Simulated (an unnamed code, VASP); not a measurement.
## SnS2 (Berndtite-2T): VASP beside the unnamed code

One calculation is typed for both programs; each brings its own data sets and cutoff. How far apart do they land?

Method: plane waves, with VASP 6.6.1 beside it; G0W0 gap at PBE, in the unnamed code.

The database entry behind the starting cell differs from later determinations by our own check (c about 0.5 % short), so it need not match the best structure at ambient conditions.

## (1) The starting structure

Symmetry: P-3m1, No. 164, trigonal system. The conventional cell has a = 3.675 Å, b = 3.675 Å, c = 5.926 Å, α = 90.00°, β = 90.00°, γ = 120.00°. Nearest to Sn lie 6 S at 2.60 Å. Nearest to S lie 3 Sn at 2.60 Å. Farther neighbours and most contacts between anions are not listed.

## (2) the unnamed code: G0W0 gap, PBE

The unnamed code runs on its default PAW (the set named soft_2) files.

Quasiparticle shifts depend on high empty states and on the cores, so they are the hardest test of two PAW sets.

input.yaml

```yaml
crystal:
  lattice:
    - [3.6750320463, 0.0, 0.0]
    - [-1.8375160232, 3.1826711119, 0.0]
    - [0.0, 0.0, 5.9261027886]
  atoms:
    - { symbol: Sn, position: [0.0, 0.0, 0.0] }
    - { symbol: S, position: [0.6666666667, 0.3333333333, 0.7463795953] }
    - { symbol: S, position: [0.3333333333, 0.6666666667, 0.2536204047] }
hamiltonian:
  xc: pbe
  pseudopotentials: { kind: paw }
kpoints:
  mp_grid: { grid: [6, 6, 4] }
scf:
  occupations: { method: fixed }
gw:
  n_empty_bands: 275
  ecut_chi: 150.0
  qp_bands: [v2, c2]
  qp_kpoints: band_edges
  screening: { model: contour_deformation }
```

Started as:

```sh
> dft run input.yaml --threads 4 --pin off --max-ram 9216MiB --backend cpu --events-out ev --progress --plain --runs-dir out
```

Numbers of over 12 decimals in the logs are rounded to 6 here.

Log:

```text
Engine: dft, x86_64-unknown-linux-gnu
Pseudopotentials: kind: paw
Pseudopotential: Sn, paw, valence charge 14, recommended cutoff 420 eV (normal), Sn.paw
Pseudopotential: S, paw, valence charge 6, recommended cutoff 420 eV (normal), S.paw
Functional definition: PBE
  parameter kappa = 0.804
  parameter beta = 0.066725
  exchange = pbe_x(kappa = kappa, mu = beta*pi^2/3)
  correlation = pbe_c(beta = beta)
Crystal: 3 atoms, lattice volume = 69.314 Å³
Basis set: ecut = 420 eV, 1363 PW (Γ)
Bands: 17, of which v1, the nominal top of the filled ones, is band 13 counted from 1 (12 counted from 0)
Symmetry: 12 space group operations
Space group: P-3m1 (ITA 164), of the structure as read, at distance tolerance 4.1e-5 Å
k-points: 24 of 144
Non-local potential: Sn, projectors of the file, l = 0: 2, l = 1: 2, l = 2: 2, l = 3: 2
Non-local potential: S, projectors of the file, l = 0: 2, l = 1: 2, l = 2: 2
PAW form: soft (Blöchl's): semilocal exchange-correlation on the pseudo side does not see the compensation charge
PAW one-centre angular grid: Sn, 590 points (default); XC on 64 Gauss nodes
PAW one-centre angular grid: S, 110 points (default); XC on 64 Gauss nodes
Initial density: superposition of atomic densities (neutral atoms: chi_scale 0, normalization atom), corrected by the library's trained network
Initial wavefunctions: pseudopotential atomic-orbital guess
Functional: x = pbe(κ = 0.804, μ = 0.219515), c = pbe(β = 0.066725)
SCF iter   1: F=—  HF=-7829.425392 eV  |F-HF|=—  |Δ(HF+E_count)|=         —  Δρ=1.08e-3  dr2=4.33e-4  ethr=1.77e-3  ⟨swp⟩=5.0  Hψ=1915  notcnv=0  defer=43
preconditioner: auto → Resta (q_TF=auto, 2.317 Å⁻¹)  ε∞=3.0  [insulator: Δε(μ)=1.391 eV  Ē_g=15.925 eV  n_scr=22 (ndim 8)  ℏωp=22.7 eV  f_vac=0.022  ε∞_Penn≈3.0]
SCF iter   2: F=—  HF=-7829.424953 eV  |F-HF|=—  |Δ(HF+E_count)|=   4.39e-4  Δρ=5.83e-4  dr2=2.14e-4  ethr=1.67e-6  ⟨swp⟩=2.0  Hψ=963  notcnv=0  defer=45
SCF iter   3: F=—  HF=-7829.425139 eV  |F-HF|=—  |Δ(HF+E_count)|=   1.85e-4  Δρ=3.63e-4  dr2=8.10e-5  ethr=8.22e-7  ⟨swp⟩=2.0  Hψ=771  notcnv=0  defer=45
SCF iter   4: F=—  HF=-7829.425105 eV  |F-HF|=—  |Δ(HF+E_count)|=   3.33e-5  Δρ=1.51e-4  dr2=1.41e-5  ethr=3.12e-7  ⟨swp⟩=2.4  Hψ=582  notcnv=0  defer=43
SCF iter   5: F=—  HF=-7829.425100 eV  |F-HF|=—  |Δ(HF+E_count)|=   5.26e-6  Δρ=2.46e-5  dr2=6.38e-7  ethr=5.43e-8  ⟨swp⟩=2.0  Hψ=720  notcnv=0  defer=45
SCF iter   6: F=—  HF=-7829.425100 eV  |F-HF|=—  |Δ(HF+E_count)|=   5.49e-8  Δρ=1.71e-5  dr2=1.73e-7  ethr=2.45e-9  ⟨swp⟩=2.0  Hψ=491  notcnv=0  defer=45
SCF iter   7: F=-7829.425100 eV  HF=-7829.425100 eV  |F-HF|=3.19e-8  |Δ(HF+E_count)|=   7.58e-8  Δρ=6.91e-6  dr2=3.50e-8  ethr=3.85e-10  ⟨swp⟩=5.2  Hψ=1572  notcnv=0
SCF 1 converged in 7 iterations: F = -7829.425100 eV  dr2 = 3.50e-8
  greatest PAW one-centre occupation: 0.993 electrons in one spin orbital (limit 2), on the Sn atom at site 0 (counted from 0), in its partial waves of l = 2
NSCF: frozen V_eff on 24 k-points
G₀W₀ screening: q 1/24
G₀W₀ screening: q 2/24 (q-point 16)
G₀W₀ screening: q 3/24 (q-point 18)
G₀W₀ screening: q 4/24 (q-point 19)
G₀W₀ screening: q 5/24 (q-point 20)
G₀W₀ screening: q 6/24 (q-point 21)
G₀W₀ screening: q 7/24 (q-point 4)
G₀W₀ screening: q 8/24 (q-point 5)
G₀W₀ screening: q 9/24 (q-point 6)
G₀W₀ screening: q 10/24 (q-point 7)
G₀W₀ screening: q 11/24 (q-point 8)
G₀W₀ screening: q 12/24 (q-point 9)
G₀W₀ screening: q 13/24 (q-point 10)
G₀W₀ screening: q 14/24 (q-point 11)
G₀W₀ screening: q 15/24 (q-point 13)
G₀W₀ screening: q 16/24 (q-point 15)
G₀W₀ screening: q 17/24
G₀W₀ screening: q 18/24 (q-point 23)
G₀W₀ screening: q 19/24 (q-point 12)
G₀W₀ screening: q 20/24 (q-point 14)
G₀W₀ screening: q 21/24 (q-point 2)
G₀W₀ screening: q 22/24
G₀W₀ screening: q 23/24 (q-point 24)
G₀W₀ screening: q 24/24 (q-point 3)
G₀W₀ self-energy: k 1/21
G₀W₀ self-energy: k 2/21
G₀W₀ self-energy: k 3/21
G₀W₀ self-energy: k 4/21
G₀W₀ self-energy: k 5/21
G₀W₀ self-energy: k 6/21
G₀W₀ self-energy: k 7/21
G₀W₀ self-energy: k 8/21
G₀W₀ self-energy: k 9/21
G₀W₀ self-energy: k 10/21
G₀W₀ self-energy: k 11/21
G₀W₀ self-energy: k 12/21
G₀W₀ self-energy: k 13/21
G₀W₀ self-energy: k 14/21
G₀W₀ self-energy: k 15/21
G₀W₀ self-energy: k 16/21
G₀W₀ self-energy: k 17/21
G₀W₀ self-energy: k 18/21
G₀W₀ self-energy: k 19/21
G₀W₀ self-energy: k 20/21
G₀W₀ self-energy: k 21/21
SCF converged after 7 iterations
Free energy (F): -7829.425100 eV
Harris-Foulkes:  -7829.425100 eV  (|F-HF|=3.19e-8)
Internal energy: -7829.425100 eV  (E = F + TS)
E sigma→0 (E₀):  -7829.425100 eV
Fermi energy:    6.249496 eV
--- Per-component energies (eV) ---
  E_band       = -124.137751
  E_kinetic    = 399.563157
  E_local      = -1581.141240  (includes V_loc(G=0)·N_el)
  E_nonlocal   = 26.918245
  E_hartree    = 836.724176
  E_xc         = -574.380289
  E_vxc        = -268.297672  (∫ρ·V_xc dr)
  E_paw        = -5343.013056  (= ΣΔE_a)
  E_vpaw       = -374.630357  (= ΣTr[D̂ρ^β])
  E_aug_tail   = 0.000003  (compensation charges beyond the density's cutoff)
  E_ewald      = -1594.096096
  E_smearing   = -0.000000  (= −TS)
  E_closure    = -0.000000  (closes the sum)
  Σ components = -7829.425100   (vs F -7829.425100, Δ=0.00e0)
--- Band table (eV; the first three rows and the last of 24) ---
  k-point 0: bands = [... 9 lower, 5.6978, 5.9376, 5.9376, 6.2495, 8.0169, 9.9383, 11.6665, 11.6665]
  k-point 1: bands = [... 9 lower, 5.6404, 5.6404, 6.0200, 6.0200, 8.7448, 9.9683, 11.5325, 11.5325]
  k-point 2: bands = [... 9 lower, 5.6013, 5.6013, 6.0845, 6.0845, 9.2385, 9.9819, 11.4067, 11.4067]
  k-point 23: bands = [... 9 lower, 2.3326, 2.8061, 5.9292, 5.9292, 9.1162, 11.4531, 11.4531, 13.1513]
--- G₀W₀: contour deformation, 7 samples at zero and on the imaginary axis and 2 off it, 144 q-points, 275 empty bands' worth ---
  eigenvalues of the whole cell's RPA ε∞ on this k-mesh (on a slab, of 1 + 4πα/V) = 6.2670, 8.8029, 8.8029; static W/v taken at q = 0 is 0.123667
  bands read: the sum over 288 bands ends inside a degenerate multiplet in 1 slot, whose members it reads at an even weight; the widest, k=23: bands 288 to 289 (counted from 1) at 1/2 each
  gw.qp_kpoints: band_edges: 21 of 24 stored k-points solved, in 1 pass; an edge of the gap read off the rows below is read off those points alone
    valence top: of the k-points left out ik 16 came nearest to being solved in a further pass, in band 13 (counted from 1, as in the quasiparticle table): it holds the edge there only if its correction is more favourable than any solved in that band by at least 0.629 eV; those differ by 0.074 eV
    conduction bottom: of the k-points left out ik 17 came nearest to being solved in a further pass, in band 14 (counted from 1, as in the quasiparticle table): it holds the edge there only if its correction is more favourable than any solved in that band by at least 0.677 eV; those differ by 0.150 eV
    ik  band        ε_KS         Σx   Σc(E_QP)       V_xc       Z   E_QP_lin       E_QP  E_QP is
     0    12      5.9376   -18.1754     1.8764   -15.7716  0.7267     5.4034     5.4102  root
     0    13      6.2495   -18.3536     2.0392   -15.7189  0.7292     5.6462     5.6541  root
     0    14      8.0169   -11.7527    -3.5220   -15.4400  0.7753     8.1824     8.1822  root
     0    15      9.9383    -7.7464    -4.2079   -12.1073  0.7859    10.0916    10.0913  root
     1    12      6.0200   -18.2095     1.8273   -15.8538  0.7289     5.4851     5.4916  root
     1    13      6.0200   -18.2095     1.8273   -15.8538  0.7289     5.4851     5.4916  root
     1    14      8.7448   -12.2566    -3.6063   -16.0596  0.7631     8.9421     8.9415  root
     1    15      9.9683    -7.9067    -4.2265   -12.2889  0.7848    10.1244    10.1241  root
     2    12      6.0845   -18.2525     1.7946   -15.9312  0.7301     5.5515     5.5578  root
     2    13      6.0845   -18.2525     1.7946   -15.9312  0.7301     5.5515     5.5578  root
     2    14      9.2385   -12.2007    -3.9092   -16.3665  0.7536     9.4963     9.4952  root
     2    15      9.9819    -8.0486    -4.2347   -12.4335  0.7851    10.1324    10.1321  root
     3    12      6.1646   -18.2370     1.8062   -15.8953  0.7307     5.6230     5.6291  root
     3    13      6.2249   -18.2740     2.0258   -15.6565  0.7288     5.6253     5.6331  root
     3    14      8.9766   -12.2017    -3.7820   -16.2398  0.7502     9.2340     9.2327  root
     3    15     10.7008    -8.0233    -4.3964   -12.5973  0.7779    10.8789    10.8785  root
     4    12      5.5862   -18.0149     2.2226   -15.1828  0.7211     4.9653     4.9768  root
     4    13      6.0066   -18.1336     1.8931   -15.6997  0.7278     5.4590     5.4658  root
     4    14      8.8011   -11.7112    -3.7184   -15.6742  0.7554     9.0468     9.0458  root
     4    15     10.9845    -8.3161    -4.4922   -13.0191  0.7696    11.1959    11.1953  root
     5    12      5.2076   -17.6671     2.1744   -14.9175  0.7165     4.6197     4.6325  root
     5    13      6.0053   -18.0832     1.8676   -15.6769  0.7279     5.4599     5.4667  root
     5    14      8.9550   -11.5483    -3.8240   -15.6290  0.7540     9.2130     9.2117  root
     5    15     11.0422    -8.6988    -4.5183   -13.4276  0.7680    11.2529    11.2525  root
[...]
21    12      4.8605   -17.3061     2.5709   -14.1431  0.6925     4.2533     4.2684  root
    21    13      4.8605   -17.3061     2.5709   -14.1431  0.6925     4.2533     4.2684  root
    21    14      8.1148   -10.6519    -3.5032   -14.3542  0.7604     8.3143     8.3138  root
    21    15     12.9772    -9.1724    -5.1524   -14.6638  0.7289    13.3214    13.3162  root
    23    12      5.9292   -18.1398     2.0547   -15.4994  0.7251     5.3349     5.3435  root
    23    13      5.9292   -18.1398     2.0547   -15.4994  0.7251     5.3349     5.3435  root
    23    14      9.1162   -11.8917    -4.0522   -16.2542  0.7346     9.4295     9.4264  root
    23    15     11.4531    -7.7013    -4.4652   -12.3825  0.7776    11.6700    11.6692  root
```

Wall time 2.3 min (4 threads of Intel Xeon 6975P-C (Granite Rapids), shared host); peak memory 0.92 GiB.

(Continued in part 2 of 2.)

[Lines on the potential files, build, host, timing and source positions are cut from VASP's logs without a mark.]

[Logs are printed without paths, hosts, clocks, repeated set-up lines and the standing remarks that a program may print on its own settings, such as how far it seeks lower states.]

[Hosts, paths, dates, database ids (printed as entryN), source tags and the programs' standing remarks are cut or masked in the printed files.]
